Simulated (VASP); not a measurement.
Here is a VASP 6.6.1 calculation.

Contents of INCAR:

```
SYSTEM = InSi11HN16
PREC     = Accurate       ! precision mode
ENCUT    = 520            ! plane-wave cutoff, eV
EDIFF    = 1E-6           ! SCF threshold, eV
ISMEAR   = 0              ! smearing method
SIGMA    = 0.01           ! smearing width, eV
LREAL    = .FALSE.        ! projectors in reciprocal space
LASPH    = .TRUE.         ! aspherical terms in the spheres
NELM     = 120            ! most SCF steps
ALGO     = Normal         ! electronic algorithm
ISIF     = 2              ! what is computed and relaxed
LWAVE    = .FALSE.        ! write WAVECAR
LCHARG   = .FALSE.        ! write CHGCAR
GGA      = PE             ! functional
NBANDS   = 89             ! bands
GGA_COMPAT= .FALSE.
```

KPOINTS

```
Automatic mesh
0
Gamma
  1 1 1
  0.25 0.25 0.25
```

The input POSCAR:

```
InSi11HN16
1.0
    7.6633883300      0.0000000000      0.0000000000
   -3.8316941700      6.6366889800      0.0000000000
    0.0000000000      0.0000000000      5.8522780000
Si N In H
11 16 1 1
Direct
    0.2292743166      0.8196943655      0.3724115923
    0.3822077621      0.2170219867      0.1268206284
    0.8173069016      0.5875050859      0.1259804926
    0.1666749223      0.4059471509      0.3545492416
    0.5872449938      0.7631965650      0.3716766742
    0.7485934537      0.1709722161      0.1251755063
    0.2295012091      0.8201305222      0.8763277188
    0.8313571228      0.6073721190      0.6265362456
    0.1671630539      0.4067660673      0.8931935263
    0.5866051347      0.7623667595      0.8762792618
    0.7578584894      0.1635059728      0.6260703563
    0.3286924193      0.6597089570      0.3652692689
    0.6449854738      0.3276881600      0.1305677437
    0.9664646286      0.6738555690      0.3712113861
    0.3072304937      0.9630259763      0.1247309128
    0.6640733394      0.6957880021      0.1242223446
    0.2795465459      0.2720574946      0.3459979906
    0.0052563400      0.3473319948      0.1231137768
    0.6993863482      0.0258525970      0.3746290178
    0.3284672443      0.6601851667      0.8786156706
    0.7078570431      0.3516893322      0.6330730518
    0.9670178136      0.6769972248      0.8813059366
    0.2980863062      0.9391066968      0.6243692006
    0.6598941717      0.6930019350      0.6238462174
    0.2856176670      0.2786310793      0.9072828210
    0.0331232481      0.3442102787      0.6238969540
    0.6984671702      0.0248798258      0.8757529305
    0.4091613205      0.2439239309      0.6256399585
    1.0126226785      0.4672747379      0.6243844036
```

Potentials or basis: VASP PAW PBE potentials, release 64 (Si, N, In_d, H).

Run with:

```console
$ cat potpaw_PBE.64/Si/POTCAR potpaw_PBE.64/N/POTCAR potpaw_PBE.64/In_d/POTCAR potpaw_PBE.64/H/POTCAR > POTCAR
$ mpirun -np 1 vasp_std > vasp.out
```

(1) Estimate the band gap on the k mesh.

(2) Estimate the pressure.

Answers

(1) 5.00 eV.

(2) 12.5 GPa.

Caveat: spin-orbit coupling is left out, which moves the levels of the heavy elements.

The PBE single point behind this (29 atoms in its input) took 6.6 min on one MPI rank of Intel Xeon (Emerald Rapids). The host was shared, so the time is rough.
